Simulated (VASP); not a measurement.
# ZnIr (P-6m2) in VASP: further runs

Runs on ZnIr. Level: PBEsol. Tasks: single point.

All numbers are computed with VASP 6.6.1; they aren't measurements. Logs are shortened: lines on timing, memory, paths and dates and some standing lists are left out, and cuts for length are marked.

### Step 1. The cell of the first run

The structure is hexagonal, space group P-6m2 (No. 187). The conventional cell has a = 2.610 Å, b = 2.610 Å, c = 4.288 Å, α = 90.00°, β = 90.00°, γ = 120.00°. Zn (site symmetry -6m2) has 6 Zn at 2.61 Å and 6 Ir at 2.62 Å within 3.4 Å. Ir (site symmetry -6m2) has 6 Ir at 2.61 Å and 6 Zn at 2.62 Å within 3.4 Å.

### Step 2. Single point, PBEsol (strained)

Input file INCAR:

```
SYSTEM = ZnIr
PREC = Accurate
ENCUT = 520
EDIFF = 1E-6
ISMEAR = 0
SIGMA = 0.1
LREAL = .FALSE.
LASPH = .TRUE.
NELM = 100
ALGO = Fast
ISIF = 2
LWAVE = .FALSE.
LCHARG = .FALSE.
GGA = PS
NBANDS = 18
```

Input file KPOINTS:

```
regular mesh
0
G
  18 18 10
  0 0 0
```

Input file POSCAR:

```
ZnIr
1.0
    2.6097707059      0.0000000000      0.0000000000
   -1.3048853529      2.2601277294      0.0000000000
    0.0000000000      0.0000000000      4.2876120507
Zn Ir
1 1
Direct
    0.6666666700      0.3333333300      0.5000000000
    0.0000000000      0.0000000000      0.0000000000
```

Potentials or basis: VASP PAW PBE potentials, release 64 (Zn, Ir).

The run is started by

```sh
$ cat potpaw_PBE.64/Zn/POTCAR potpaw_PBE.64/Ir/POTCAR > POTCAR
$ mpirun -np 1 vasp_std > vasp.out
```

OUTCAR:

```text
SYSTEM = ZnIr
   PREC = Accurate
   ENCUT = 520
   EDIFF = 1E-6
   ISMEAR = 0
   LREAL = .FALSE.
   LASPH = .TRUE.
   NELM = 100
   ISIF = 2
   GGA = PS

 ion  position               nearest neighbor table
   1  0.667  0.333  0.500-   2 2.62   2 2.62   2 2.62   2 2.62   2 2.62   2 2.62
   2  0.000  0.000  0.000-   1 2.62   1 2.62   1 2.62   1 2.62   1 2.62   1 2.62

  LATTYP: Found a hexagonal cell.
 ALAT       =     2.6097707059
 C/A-ratio  =     1.6429075708

  Lattice vectors:

 A1 = (   2.6097707059,   0.0000000000,   0.0000000000)
 A2 = (  -1.3048853529,   2.2601277294,   0.0000000000)
 A3 = (   0.0000000000,   0.0000000000,   4.2876120507)

Analysis of symmetry for initial positions (statically):
=====================================================================
 Subroutine PRICEL returns:
 Original cell was already a primitive cell.

 Routine SETGRP: Setting up the symmetry group for a
 hexagonal supercell.

 Subroutine GETGRP returns: Found 12 space group operations
 (whereof 12 operations were pure point group operations)
 out of a pool of 24 trial point group operations.

The static configuration has the point symmetry D_3h.

Analysis of symmetry for dynamics (positions and initial velocities):
=====================================================================
 Subroutine PRICEL returns:
 Original cell was already a primitive cell.

 Routine SETGRP: Setting up the symmetry group for a
 hexagonal supercell.

 Subroutine GETGRP returns: Found 12 space group operations
 (whereof 12 operations were pure point group operations)
 out of a pool of 24 trial point group operations.

The dynamic configuration has the point symmetry D_3h.

 Subroutine INISYM returns: Found 12 space group operations
 (whereof 12 operations are pure point group operations),
 and found     1 'primitive' translations

----------------------------------------------------------------------------------------

                                     Primitive cell

  volume of cell :      25.2901

  direct lattice vectors                    reciprocal lattice vectors
     2.609770706  0.000000000  0.000000000     0.383175425  0.221226435  0.000000000
    -1.304885353  2.260127729  0.000000000     0.000000000  0.442452870  0.000000000
     0.000000000  0.000000000  4.287612051     0.000000000  0.000000000  0.233230056

  length of vectors
     2.609770706  2.609770706  4.287612051     0.442452870  0.442452870  0.233230056

  position of ions in fractional coordinates (direct lattice)
     0.666666670  0.333333330  0.500000000
     0.000000000  0.000000000  0.000000000

  ion indices of the primitive-cell ions
   primitive index   ion index
                 1           1
                 2           2

----------------------------------------------------------------------------------------

 KPOINTS: regular mesh

Automatic generation of k-mesh.
 Grid dimensions read from file:
 generate k-points for:   18   18   10

 Generating k-lattice:

  Cartesian coordinates                     Fractional coordinates (reciprocal lattice)
     0.021287524  0.012290357  0.000000000     0.055555556 -0.000000000  0.000000000
     0.000000000  0.024580715  0.000000000     0.000000000  0.055555556  0.000000000
     0.000000000  0.000000000  0.023323006     0.000000000  0.000000000  0.100000000

  Length of vectors
     0.024580715  0.024580715  0.023323006

  Shift w.r.t. Gamma in fractional coordinates (k-lattice)
     0.000000000  0.000000000  0.000000000

 Subroutine IBZKPT returns following result:
 ===========================================

 Found    222 irreducible k-points:

 Following reciprocal coordinates:
            Coordinates               Weight
  0.000000  0.000000  0.000000      1.000000
  0.055556 -0.000000  0.000000      6.000000
  0.111111 -0.000000  0.000000      6.000000
  0.166667 -0.000000  0.000000      6.000000
  0.222222 -0.000000  0.000000      6.000000
  0.277778  0.000000  0.000000      6.000000
[... 16 lines left out ...]
  0.333333  0.111111  0.000000     12.000000
  0.388889  0.111111  0.000000     12.000000
 [... further k-points ...]
   k-points           NKPTS =    222   k-points in BZ     NKDIM =    222   number of bands    NBANDS=     18
   number of dos      NEDOS =    301   number of ions     NIONS =      2
   total plane-waves  NPLWV =  12800
   dimension x,y,z NGX =    20 NGY =   20 NGZ =   32
   dimension x,y,z NGXF=    40 NGYF=   40 NGZF=   64
   ions per type =               1   1
   NGX,Y,Z   is equivalent  to a cutoff of  12.74, 12.74, 12.41 a.u.
   NGXF,Y,Z  is equivalent  to a cutoff of  25.48, 25.48, 24.82 a.u.
 SYSTEM =  ZnIr
   PREC   = accura    normal or accurate (medium, high low for compatibility)
   ISTART =      0    job   : 0-new  1-cont  2-samecut
   ICHARG =      2    charge: 1-file 2-atom 10-const
   ISPIN  =      1    spin polarized calculation?
   LNONCOLLINEAR =      F non collinear calculations
   LSORBIT =      F    spin-orbit coupling
   LASPH  =      T    aspherical Exc in radial PAW
   ENCUT  =  520.0 eV  38.22 Ry    6.18 a.u.   4.85  4.85  7.97*2*pi/ulx,y,z
   NELM   =    100;   NELMIN=  2; NELMDL= -5     # of ELM steps
   EDIFF  = 0.1E-05   stopping-criterion for ELM
   LREAL  =      F    real-space projection
   EDIFFG = 0.1E-04   stopping-criterion for IOM
   NSW    =      0    number of steps for IOM
   IBRION =     -1    ionic relax: 0-MD 1-quasi-New 2-CG
   NFREE  =      0    steps in history (QN), initial steepest desc. (CG)
   ISIF   =      2    stress and relaxation
   ISYM   =      2    0-nonsym 1-usesym 2-fastsym
   POTIM  = 0.5000    time-step for ionic-motion
   TEBEG  =    0.0;   TEEND  =   0.0 temperature during run
   PSTRESS=    0.0 pullay stress
   NELECT =      21.0000    total number of electrons
   NUPDOWN=      -1.0000    fix difference up-down
   EMIN   =  10.00;   EMAX   =-10.00  energy-range for DOS
   EFERMI =   0.00;   METHOD = LEGACY
   ISMEAR =     0;   SIGMA  =   0.10  broadening in eV -4-tet -1-fermi 0-gaus
   EFERMI_NEDOS =   21; number of points for ismear=-14 and -15
   IALGO  =     68    algorithm
   IMIX   =      4    mixing-type and parameters
     AMIX     =   0.40;   BMIX     =  1.00
     AMIX_MAG =   1.60;   BMIX_MAG =  1.00
  volume/ion in A,a.u.               =      12.65        85.33
  Fermi-wavevector in a.u.,A,eV,Ry     =   1.538737  2.907791 32.214660  2.367711
  Thomas-Fermi vector in A             =   2.645063
   LORBIT       =      0    0 simple, 1 ext, 2 COOP (PROOUT), +10 PAW based schemes
   GGA     = PS    functional components
   LHFCALC =     F    Hartree Fock is set to
   AEXX    =    0.0000 exact exchange contribution
   IVDW    =     0    specifies the selected vdW correction
   LEPSILON=     F    determine dielectric tensor
   LRPA    =     F    only Hartree local field effects (RPA)
 non-spin polarized calculation
 RMM-DIIS sequential band-by-band and
 Gauss-broadening in eV      SIGMA  =   0.10
  energy-cutoff  :      520.00
  volume of cell :       25.29
 maximum number of plane-waves:       699
 NGX is ok and might be reduce to    20
   NGX =  9   NGY =  9   NGZ = 15

 number of electron      21.0000017 magnetization

 Free energy of the ion-electron system (eV)
  ---------------------------------------------------
  ext. energy  EPLUGINS =         0.00000000
  ---------------------------------------------------
  free energy    TOTEN  =       -11.47301360 eV

  energy without entropy =      -11.46472327  energy(sigma->0) =      -11.46886844

 E-fermi :   7.7193     XC(G=0): -13.7650

 val. band max:        7.7191682104   @ k =   0.1111  -0.0000   0.2000
 cond. band min:       7.7234463919   @ k =   0.0556  -0.0000   0.4000
 fundamental gap:      0.0042781815
 Fermi energy:         7.7193318982

 k-point     1 :       0.0000    0.0000    0.0000
  band No.  band energies     occupation
      1      -3.9330      2.00000
      2      -1.0523      2.00000
      3       0.0522      2.00000
      4       0.0522      2.00000
      5       0.5848      2.00000
      6       0.5848      2.00000
[... 10 lines left out ...]
     17      27.0045      0.00000
     18      28.8844      0.00000

 k-point     2 :       0.0556   -0.0000    0.0000
  band No.  band energies     occupation
      1      -3.8185      2.00000
      2      -0.9922      2.00000
      3       0.0340      2.00000
      4       0.0768      2.00000
      5       0.5517      2.00000
      6       0.5769      2.00000
[... 10 lines left out ...]
     17      27.0361      0.00000
     18      28.4536      0.00000

 k-point     3 :       0.1111   -0.0000    0.0000
  band No.  band energies     occupation
      1      -3.4840      2.00000
      2      -0.8345      2.00000
      3      -0.0125      2.00000
      4       0.1482      2.00000
      5       0.4566      2.00000
      6       0.5543      2.00000
[... 10 lines left out ...]
     17      27.4346      0.00000
     18      28.1894      0.00000

 k-point     4 :       0.1667   -0.0000    0.0000
  band No.  band energies     occupation
      1      -2.9570      2.00000
      2      -0.6456      2.00000
      3      -0.0583      2.00000
      4       0.2592      2.00000
      5       0.3115      2.00000
      6       0.5194      2.00000
[... 10 lines left out ...]
     17      26.3406      0.00000
     18      28.2549      0.00000

 k-point     5 :       0.2222   -0.0000    0.0000
  band No.  band energies     occupation
      1      -2.2897      2.00000
      2      -0.5268      2.00000
      3      -0.0328      2.00000
      4       0.1341      2.00000
      5       0.3984      2.00000
      6       0.4763      2.00000
[... 10 lines left out ...]
     17      25.5202      0.00000
     18      28.7202      0.00000

 k-point     6 :       0.2778    0.0000    0.0000
  band No.  band energies     occupation
      1      -1.5873      2.00000
      2      -0.5243      2.00000
      3      -0.0547      2.00000
      4       0.1389      2.00000
      5       0.4303      2.00000
      6       0.5505      2.00000
[... 10 lines left out ...]
     17      25.5359      0.00000
     18      27.5806      0.00000

 k-point     7 :       0.3333   -0.0000    0.0000
  band No.  band energies     occupation
      1      -1.0728      2.00000
      2      -0.5416      2.00000
      3      -0.2326      2.00000
      4       0.3868      2.00000
      5       0.4929      2.00000
      6       0.6974      2.00000
[... 10 lines left out ...]
     17      24.9590      0.00000
     18      25.5829      0.00000

 k-point     8 :       0.3889    0.0000    0.0000
  band No.  band energies     occupation
      1      -0.9144      2.00000
      2      -0.5069      2.00000
      3      -0.3780      2.00000
      4       0.3512      2.00000
      5       0.8202      2.00000
      6       0.9223      2.00000
[... 10 lines left out ...]
     17      22.5118      0.00000
     18      25.4252      0.00000
[... 229 lines left out ...]
     17      26.8178      0.00000
     18      28.4442      0.00000

 k-point    20 :       0.1667    0.1111    0.0000
  band No.  band energies     occupation
      1      -1.9994      2.00000
      2      -0.4063      2.00000
      3      -0.1648      2.00000
      4       0.0895      2.00000
      5       0.4294      2.00000
      6       0.5331      2.00000
[... 10 lines left out ...]
     17      27.7596      0.00000
     18      28.5498      0.00000

 k-point    21 :       0.2222    0.1111    0.0000
  band No.  band energies     occupation
      1      -1.3126      2.00000
      2      -0.4056      2.00000
      3      -0.0779      2.00000
      4      -0.0577      2.00000
      5       0.3723      2.00000
      6       0.7602      2.00000
[... 10 lines left out ...]
     17      27.1379      0.00000
     18      27.6305      0.00000

 k-point    22 :       0.2778    0.1111    0.0000
  band No.  band energies     occupation
      1      -0.8472      2.00000
      2      -0.3983      2.00000
      3      -0.2374      2.00000
      4       0.1718      2.00000
      5       0.3214      2.00000
      6       1.0697      2.00000
[... 10 lines left out ...]
     17      24.8299      0.00000
     18      26.5128      0.00000

 k-point    23 :       0.3333    0.1111    0.0000
  band No.  band energies     occupation
      1      -0.7634      2.00000
      2      -0.3688      2.00000
      3      -0.3178      2.00000
      4       0.2823      2.00000
      5       0.4415      2.00000
      6       1.3847      2.00000
[... 10 lines left out ...]
     17      22.4884      0.00000
     18      25.5829      0.00000

 k-point    24 :       0.3889    0.1111    0.0000
  band No.  band energies     occupation
      1      -0.7861      2.00000
      2      -0.4549      2.00000
      3      -0.2810      2.00000
      4       0.2581      2.00000
      5       0.6088      2.00000
      6       1.4895      2.00000
[... 10 lines left out ...]
     17      21.1633      0.00000
     18      24.9825      0.00000

 [... further k-points ...]

------------------------ aborting loop because EDIFF is reached ----------------------------------------

  FORCE on cell =-STRESS in cart. coord.  units (eV):
  Direction    XX          YY          ZZ          XY          YZ          ZX
  --------------------------------------------------------------------------------------
  -------------------------------------------------------------------------------------
  Total        5.4759607      5.4759607      1.3962835      0.0000000      0.0000000      0.0000000
  in kB      346.9126131    346.9126131     88.4572381      0.0000000      0.0000000      0.0000000
  external PRESSURE =     260.7608215 kB  Pullay stress =       0.0000000 kB

 VOLUME and BASIS-vectors are now :
 -----------------------------------------------------------------------------
  energy-cutoff  :      520.00
  volume of cell :       25.29
      direct lattice vectors                 reciprocal lattice vectors
     2.609770706  0.000000000  0.000000000     0.383175425  0.221226435  0.000000000
    -1.304885353  2.260127729  0.000000000     0.000000000  0.442452870  0.000000000
     0.000000000  0.000000000  4.287612051     0.000000000  0.000000000  0.233230056

 POSITION                                       TOTAL-FORCE (eV/Angst)
 -----------------------------------------------------------------------------------
      1.30489      0.75338      2.14381        -0.000000      0.000000      0.000000
      0.00000      0.00000      0.00000         0.000000     -0.000000      0.000000
 -----------------------------------------------------------------------------------
    total drift:                               -0.000003      0.000002      0.000000

  FREE ENERGIE OF THE ION-ELECTRON SYSTEM (eV)
  ---------------------------------------------------
  free  energy   TOTEN  =       -11.4730136009 eV

  energy  without entropy=      -11.4647232733  energy(sigma->0) =      -11.46886844
```

It took 2.7 min on 1 thread of AMD EPYC 7R13, shared host; peak memory 0.19 GiB.

What came out:

* Free energy: -11.4730 eV
* Pressure: 26.1 GPa
* Band gap on the k mesh: zero (an odd number of electrons rules out a gap without spin polarisation)

Stress tensor (GPa, compression positive):
```
34.69  0.00  0.00
 0.00 34.69  0.00
 0.00  0.00  8.85
```

Levels at points of the mesh, in eV from the Fermi level:
```tsv
k point	band 8	band 9	band 10	band 11	band 12	band 13
(0.00, 0.00, 0.00)	-3.27	-3.27	-2.07	0.15	0.15	4.39
(0.50, 0.00, 0.00)	-4.42	-1.80	-0.72	2.18	3.96	6.79
(0.00, 0.00, 0.50)	-4.60	-3.15	-3.15	0.10	0.10	10.13
(0.50, 0.00, 0.50)	-1.72	-1.56	-1.24	0.65	2.18	4.11
```

Caveat: the cell differs from its parent crystal (strained); the cell stands under pressure; the PAW data sets were made with another functional, which shifts forces and pressure a little; spin-orbit coupling is left out, which moves the levels of the heavy elements.

### Step 3. Single point, PBEsol (strained)

Input file INCAR:

```
SYSTEM = ZnIr
PREC = Accurate ; ENCUT = 520
EDIFF = 1E-6 ; ISMEAR = 0
SIGMA = 0.1 ; LREAL = .False.
LASPH = .True. ; NELM = 60
ALGO = Fast ; ISIF = 2
LWAVE = .False. ; LCHARG = .False.
GGA = PS ; NBANDS = 18
```

Input file KPOINTS:

```
Automatic mesh
0
Gamma
  18 18 10
  0 0 0
```

Input file POSCAR:

```
ZnIr
1.0
    2.6882537861      0.0000000000      0.0000000000
   -1.3441268931      2.3280960706      0.0000000000
    0.0000000000      0.0000000000      4.0929931376
Zn Ir
1 1
Direct
    0.6666666700      0.3333333300      0.5000000000
    0.0000000000      0.0000000000      0.0000000000
```

Potentials or basis: VASP PAW PBE potentials, release 64 (Zn, Ir).

The run is started by

```sh
$ cat potpaw_PBE.64/Zn/POTCAR potpaw_PBE.64/Ir/POTCAR > POTCAR
$ mpirun -np 1 vasp_std > vasp.out
```

Wall time 3 min (1 thread of AMD EPYC 7R13, shared host); peak memory 0.19 GiB.

Results (log left out):

```yaml
Free_energy: -11.6349 eV
Pressure: 19.7 GPa
Band_gap_on_the_k_mesh: zero (an odd number of electrons rules out a gap without spin polarisation)
```

Stress tensor (GPa, compression positive):
```
20.56  0.00  0.00
 0.00 20.56  0.00
 0.00  0.00 17.89
```

Levels at points of the mesh, in eV from the Fermi level:
```
           k point  band 8  band 9  band 10  band 11  band 12  band 13
(0.00, 0.00, 0.00)   -3.00   -3.00    -1.10     0.00     0.00     5.87
(0.50, 0.00, 0.00)   -4.21   -2.00    -0.64     1.79     4.10     7.37
(0.00, 0.00, 0.50)   -3.81   -2.81    -2.81    -0.09    -0.09    11.85
(0.50, 0.00, 0.50)   -1.52   -1.40    -1.31     0.64     1.81     4.84
```

Caveat: the cell differs from its parent crystal (strained); the cell stands under pressure; the PAW data sets were made with another functional, which shifts forces and pressure a little; spin-orbit coupling is left out, which moves the levels of the heavy elements.

(Part 1 of 2 ends here.)
